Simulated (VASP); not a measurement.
# TaRu (P4/mmm) in VASP: single point with r2SCAN

Aim: the single point of TaRu with r2SCAN.

Everything below comes from runs of VASP 6.6.1. Logs are shortened: lines on timing, memory, paths and dates and some standing lists are left out, and cuts for length are marked.

### 1 The cell of the first run

Symmetry: P4/mmm, No. 123, tetragonal system. The conventional cell has a = 3.053 Å, b = 3.053 Å, c = 3.389 Å, α = 90.00°, β = 90.00°, γ = 90.00°. Within 3.6 Å of Ta (site symmetry 4/mmm) lie 8 Ru at 2.74 Å and 6 Ta at 3.05 to 3.39 Å. Within 3.6 Å of Ru (site symmetry 4/mmm) lie 8 Ta at 2.74 Å and 6 Ru at 3.05 to 3.39 Å.

### 2 Single point, r2SCAN

File POSCAR:

```
TaRu
1.0
    3.0530000000      0.0000000000      0.0000000000
    0.0000000000      3.0530000000      0.0000000000
    0.0000000000      0.0000000000      3.3890000000
Ta Ru
1 1
Direct
    0.5000000000      0.5000000000      0.5000000000
    0.0000000000      0.0000000000      0.0000000000
```

File INCAR.step1:

```
SYSTEM = TaRu
ALGO = Normal ; EDIFF = 1E-5
ENCUT = 550 ; GGA = PE
GGA_COMPAT = .FALSE. ; ISMEAR = 0
LASPH = .TRUE. ; LCHARG = .FALSE.
LREAL = .FALSE. ; LWAVE = .TRUE.
NBANDS = 20 ; NELM = 120
PREC = Accurate ; SIGMA = 0.1
```

File INCAR.step2:

```
SYSTEM = TaRu
ALGO = Normal ; EDIFF = 1E-6
ENCUT = 550 ; GGA_COMPAT = .FALSE.
ISIF = 2 ; ISMEAR = 0
ISTART = 1 ; LASPH = .TRUE.
LCHARG = .FALSE. ; LMIXTAU = .TRUE.
LREAL = .FALSE. ; LWAVE = .FALSE.
METAGGA = R2SCAN ; NBANDS = 20
NELM = 120 ; PREC = Accurate
SIGMA = 0.1
```

File KPOINTS:

```
k-points
0
G
  6 6 6
  0 0 0
```

Potentials or basis: VASP PAW PBE potentials, release 64 (Ta_pv, Ru_pv).

Run with:

```
$ cat potpaw_PBE.64/Ta_pv/POTCAR potpaw_PBE.64/Ru_pv/POTCAR > POTCAR
$ cp INCAR.step1 INCAR
$ mpirun -np 1 vasp_std > vasp.out
$ cp INCAR.step2 INCAR
$ mpirun -np 1 vasp_std > vasp.out
```

OUTCAR:

```text
SYSTEM = TaRu
   EDIFF = 1E-6
   ENCUT = 550
   ISIF = 2
   ISMEAR = 0
   ISTART = 1
   LASPH = .TRUE.
   LREAL = .FALSE.
   METAGGA = R2SCAN
   NELM = 120
   PREC = Accurate

 ion  position               nearest neighbor table
   1  0.500  0.500  0.500-   2 2.74   2 2.74   2 2.74   2 2.74   2 2.74   2 2.74   2 2.74   2 2.74

   2  0.000  0.000  0.000-   1 2.74   1 2.74   1 2.74   1 2.74   1 2.74   1 2.74   1 2.74   1 2.74

  LATTYP: Found a simple tetragonal cell.
 ALAT       =     3.0530000000
 C/A-ratio  =     1.1100556829

  Lattice vectors:

 A1 = (   3.0530000000,   0.0000000000,   0.0000000000)
 A2 = (   0.0000000000,   3.0530000000,   0.0000000000)
 A3 = (   0.0000000000,   0.0000000000,   3.3890000000)

Analysis of symmetry for initial positions (statically):
=====================================================================
 Subroutine PRICEL returns:
 Original cell was already a primitive cell.

 Routine SETGRP: Setting up the symmetry group for a
 simple tetragonal supercell.

 Subroutine GETGRP returns: Found 16 space group operations
 (whereof 16 operations were pure point group operations)
 out of a pool of 16 trial point group operations.

The static configuration has the point symmetry D_4h.

Analysis of symmetry for dynamics (positions and initial velocities):
=====================================================================
 Subroutine PRICEL returns:
 Original cell was already a primitive cell.

 Routine SETGRP: Setting up the symmetry group for a
 simple tetragonal supercell.

 Subroutine GETGRP returns: Found 16 space group operations
 (whereof 16 operations were pure point group operations)
 out of a pool of 16 trial point group operations.

The dynamic configuration has the point symmetry D_4h.

 Subroutine INISYM returns: Found 16 space group operations
 (whereof 16 operations are pure point group operations),
 and found     1 'primitive' translations

----------------------------------------------------------------------------------------

                                     Primitive cell

  volume of cell :      31.5882

  direct lattice vectors                    reciprocal lattice vectors
     3.053000000  0.000000000  0.000000000     0.327546675  0.000000000  0.000000000
     0.000000000  3.053000000  0.000000000     0.000000000  0.327546675  0.000000000
     0.000000000  0.000000000  3.389000000     0.000000000  0.000000000  0.295072293

  length of vectors
     3.053000000  3.053000000  3.389000000     0.327546675  0.327546675  0.295072293

  position of ions in fractional coordinates (direct lattice)
     0.500000000  0.500000000  0.500000000
     0.000000000  0.000000000  0.000000000

  ion indices of the primitive-cell ions
   primitive index   ion index
                 1           1
                 2           2

----------------------------------------------------------------------------------------

 KPOINTS: k-points

Automatic generation of k-mesh.
 Grid dimensions read from file:
 generate k-points for:    6    6    6

 Generating k-lattice:

  Cartesian coordinates                     Fractional coordinates (reciprocal lattice)
     0.054591113  0.000000000  0.000000000     0.166666667  0.000000000  0.000000000
     0.000000000  0.054591113  0.000000000     0.000000000  0.166666667  0.000000000
     0.000000000  0.000000000  0.049178715     0.000000000  0.000000000  0.166666667

  Length of vectors
     0.054591113  0.054591113  0.049178715

  Shift w.r.t. Gamma in fractional coordinates (k-lattice)
     0.000000000  0.000000000  0.000000000

 Subroutine IBZKPT returns following result:
 ===========================================

 Found     40 irreducible k-points:

 Following reciprocal coordinates:
            Coordinates               Weight
  0.000000  0.000000  0.000000      1.000000
  0.166667  0.000000  0.000000      4.000000
  0.333333  0.000000  0.000000      4.000000
  0.500000  0.000000  0.000000      2.000000
  0.166667  0.166667  0.000000      4.000000
  0.333333  0.166667  0.000000      8.000000
[... 16 lines left out ...]
  0.333333  0.000000  0.333333      8.000000
  0.500000  0.000000  0.333333      4.000000
 [... further k-points ...]
   k-points           NKPTS =     40   k-points in BZ     NKDIM =     40   number of bands    NBANDS=     20
   number of dos      NEDOS =    301   number of ions     NIONS =      2
   total plane-waves  NPLWV =  16128
   dimension x,y,z NGX =    24 NGY =   24 NGZ =   28
   dimension x,y,z NGXF=    48 NGYF=   48 NGZF=   56
   ions per type =               1   1
   NGX,Y,Z   is equivalent  to a cutoff of  13.07, 13.07, 13.74 a.u.
   NGXF,Y,Z  is equivalent  to a cutoff of  26.14, 26.14, 27.47 a.u.
 SYSTEM =  TaRu
   PREC   = accura    normal or accurate (medium, high low for compatibility)
   ISTART =      1    job   : 0-new  1-cont  2-samecut
   ICHARG =      0    charge: 1-file 2-atom 10-const
   ISPIN  =      1    spin polarized calculation?
   LNONCOLLINEAR =      F non collinear calculations
   LSORBIT =      F    spin-orbit coupling
   LASPH  =      T    aspherical Exc in radial PAW
   ENCUT  =  550.0 eV  40.42 Ry    6.36 a.u.   5.84  5.84  6.48*2*pi/ulx,y,z
   NELM   =    120;   NELMIN=  2; NELMDL=  0     # of ELM steps
   EDIFF  = 0.1E-05   stopping-criterion for ELM
   LREAL  =      F    real-space projection
   EDIFFG = 0.1E-04   stopping-criterion for IOM
   NSW    =      0    number of steps for IOM
   IBRION =     -1    ionic relax: 0-MD 1-quasi-New 2-CG
   NFREE  =      0    steps in history (QN), initial steepest desc. (CG)
   ISIF   =      2    stress and relaxation
   ISYM   =      2    0-nonsym 1-usesym 2-fastsym
   POTIM  = 0.5000    time-step for ionic-motion
   TEBEG  =    0.0;   TEEND  =   0.0 temperature during run
   PSTRESS=    0.0 pullay stress
   NELECT =      25.0000    total number of electrons
   NUPDOWN=      -1.0000    fix difference up-down
   EMIN   =  10.00;   EMAX   =-10.00  energy-range for DOS
   EFERMI =   0.00;   METHOD = LEGACY
   ISMEAR =     0;   SIGMA  =   0.10  broadening in eV -4-tet -1-fermi 0-gaus
   EFERMI_NEDOS =   21; number of points for ismear=-14 and -15
   IALGO  =     38    algorithm
   IMIX   =      4    mixing-type and parameters
     AMIX     =   0.40;   BMIX     =  1.00
     AMIX_MAG =   1.60;   BMIX_MAG =  1.00
  volume/ion in A,a.u.               =      15.79       106.58
  Fermi-wavevector in a.u.,A,eV,Ry     =   1.514304  2.861620 31.199751  2.293117
  Thomas-Fermi vector in A             =   2.623980
   LORBIT       =      0    0 simple, 1 ext, 2 COOP (PROOUT), +10 PAW based schemes
   METAGGA = R2SCAN    functional components
   LHFCALC =     F    Hartree Fock is set to
   AEXX    =    0.0000 exact exchange contribution
   IVDW    =     0    specifies the selected vdW correction
   LEPSILON=     F    determine dielectric tensor
   LRPA    =     F    only Hartree local field effects (RPA)
 non-spin polarized calculation
 Gauss-broadening in eV      SIGMA  =   0.10
  energy-cutoff  :      550.00
  volume of cell :       31.59
 maximum number of plane-waves:       960
 NGX is ok and might be reduce to    24
   NGX = 11   NGY = 11   NGZ = 13

 number of electron      25.0000006 magnetization

 Free energy of the ion-electron system (eV)
  ---------------------------------------------------
  ext. energy  EPLUGINS =         0.00000000
  ---------------------------------------------------
  free energy    TOTEN  =       -74.71428706 eV

  energy without entropy =      -74.70543310  energy(sigma->0) =      -74.70986008

 E-fermi :   9.3645     XC(G=0): -14.4928

 val. band max:        9.3373068092   @ k =   0.1667   0.0000   0.3333
 cond. band min:       9.4000304537   @ k =   0.5000   0.1667   0.1667
 fundamental gap:      0.0627236445
 Fermi energy:         9.3645368747

 k-point     1 :       0.0000    0.0000    0.0000
  band No.  band energies     occupation
      1     -35.1466      2.00000
      2     -35.0972      2.00000
      3     -35.0972      2.00000
      4     -26.8260      2.00000
      5     -26.6997      2.00000
      6     -26.6997      2.00000
[... 12 lines left out ...]
     19      17.9159      0.00000
     20      19.0609      0.00000

 k-point     2 :       0.1667    0.0000    0.0000
  band No.  band energies     occupation
      1     -35.1392      2.00000
      2     -35.1384      2.00000
      3     -35.0912      2.00000
      4     -26.8270      2.00000
      5     -26.8253      2.00000
      6     -26.6953      2.00000
[... 12 lines left out ...]
     19      17.9038      0.00000
     20      18.9311      0.00000

 k-point     3 :       0.3333    0.0000    0.0000
  band No.  band energies     occupation
      1     -35.2223      2.00000
      2     -35.1218      2.00000
      3     -35.0791      2.00000
      4     -27.0741      2.00000
      5     -26.8239      2.00000
      6     -26.6865      2.00000
[... 12 lines left out ...]
     19      17.9034      0.00000
     20      19.6595      0.00000

 k-point     4 :       0.5000    0.0000    0.0000
  band No.  band energies     occupation
      1     -35.2634      2.00000
      2     -35.1135      2.00000
      3     -35.0730      2.00000
      4     -27.1942      2.00000
      5     -26.8233      2.00000
      6     -26.6821      2.00000
[... 12 lines left out ...]
     19      17.9033      0.00000
     20      19.6592      0.00000

 k-point     5 :       0.1667    0.1667    0.0000
  band No.  band energies     occupation
      1     -35.1395      2.00000
      2     -35.1310      2.00000
      3     -35.1302      2.00000
      4     -26.8334      2.00000
      5     -26.8215      2.00000
      6     -26.8001      2.00000
[... 12 lines left out ...]
     19      18.4738      0.00000
     20      19.5758      0.00000
[... 353 lines left out ...]
      6     -26.7091      2.00000
[... 12 lines left out ...]
     19      17.9032      0.00000
     20      19.6596      0.00000

 k-point    22 :       0.1667    0.0000    0.3333
  band No.  band energies     occupation
      1     -35.1779      2.00000
      2     -35.1350      2.00000
      3     -35.0829      2.00000
      4     -26.9665      2.00000
      5     -26.8163      2.00000
      6     -26.6993      2.00000
[... 12 lines left out ...]
     19      17.9030      0.00000
     20      19.6569      0.00000

 k-point    23 :       0.3333    0.0000    0.3333
  band No.  band energies     occupation
      1     -35.2327      2.00000
      2     -35.1757      2.00000
      3     -35.0735      2.00000
      4     -27.0337      2.00000
      5     -26.9182      2.00000
      6     -26.6796      2.00000
[... 12 lines left out ...]
     19      17.9027      0.00000
     20      19.5064      0.00000

 k-point    24 :       0.5000    0.0000    0.3333
  band No.  band energies     occupation
      1     -35.2792      2.00000
      2     -35.1764      2.00000
      3     -35.0687      2.00000
      4     -27.1340      2.00000
      5     -26.8997      2.00000
      6     -26.6697      2.00000
[... 12 lines left out ...]
     19      17.9029      0.00000
     20      19.5506      0.00000

 [... further k-points ...]

------------------------ aborting loop because EDIFF is reached ----------------------------------------

  FORCE on cell =-STRESS in cart. coord.  units (eV):
  Direction    XX          YY          ZZ          XY          YZ          ZX
  --------------------------------------------------------------------------------------
  -------------------------------------------------------------------------------------
  Total       -0.0825919     -0.0825919     -0.1176996      0.0000000      0.0000000      0.0000000
  in kB       -4.1891216     -4.1891216     -5.9698062      0.0000000      0.0000000      0.0000000
  external PRESSURE =      -4.7826831 kB  Pullay stress =       0.0000000 kB

 VOLUME and BASIS-vectors are now :
 -----------------------------------------------------------------------------
  energy-cutoff  :      550.00
  volume of cell :       31.59
      direct lattice vectors                 reciprocal lattice vectors
     3.053000000  0.000000000  0.000000000     0.327546675  0.000000000  0.000000000
     0.000000000  3.053000000  0.000000000     0.000000000  0.327546675  0.000000000
     0.000000000  0.000000000  3.389000000     0.000000000  0.000000000  0.295072293

 POSITION                                       TOTAL-FORCE (eV/Angst)
 -----------------------------------------------------------------------------------
      1.52650      1.52650      1.69450         0.000000      0.000000      0.000000
      0.00000      0.00000      0.00000         0.000000      0.000000      0.000000
 -----------------------------------------------------------------------------------
    total drift:                                0.000000      0.000000     -0.000000

  FREE ENERGIE OF THE ION-ELECTRON SYSTEM (eV)
  ---------------------------------------------------
  free  energy   TOTEN  =       -74.7142870581 eV

  energy  without entropy=      -74.7054330987  energy(sigma->0) =      -74.70986008
```

Wall time 36 s (1 thread of Intel Xeon 8481C, shared host); peak memory 0.17 GiB.

Results:

```
Free energy            : -74.7143 eV
Pressure               : -0.5 GPa
Band gap on the k mesh : zero (an odd number of electrons rules out a gap without spin polarisation)
```

Stress tensor (GPa, compression positive):
```
-0.42  0.00  0.00
 0.00 -0.42  0.00
 0.00  0.00 -0.60
```

Levels at points of the mesh, in eV from the Fermi level:
| k point | band 10 | band 11 | band 12 | band 13 | band 14 | band 15 |
| --- | --- | --- | --- | --- | --- | --- |
| (0.00, 0.00, 0.00) | -2.61 | -2.61 | -1.75 | 0.47 | 1.88 | 4.46 |
| (0.50, 0.00, 0.00) | -2.92 | -2.31 | -2.13 | -1.45 | -0.76 | 0.51 |
| (0.50, 0.50, 0.00) | -4.90 | 0.27 | 1.17 | 1.17 | 1.17 | 3.05 |
| (0.00, 0.00, 0.50) | -2.68 | -2.10 | -2.10 | -1.09 | -0.05 | 0.79 |
| (0.50, 0.00, 0.50) | -3.72 | -0.93 | 0.32 | 0.39 | 0.57 | 1.11 |
| (0.50, 0.50, 0.50) | -3.42 | -2.79 | -2.79 | -0.42 | 0.31 | 4.01 |

Caveat: an empty level that is flat over the whole mesh can mark a ghost state of the potentials, or a narrow d or f band; the PAW data sets were made with another functional, which shifts forces and pressure a little; spin-orbit coupling is left out, which moves the levels of the heavy elements.

The gap in the log of VASP goes by the Fermi energy; the results here count the filled bands.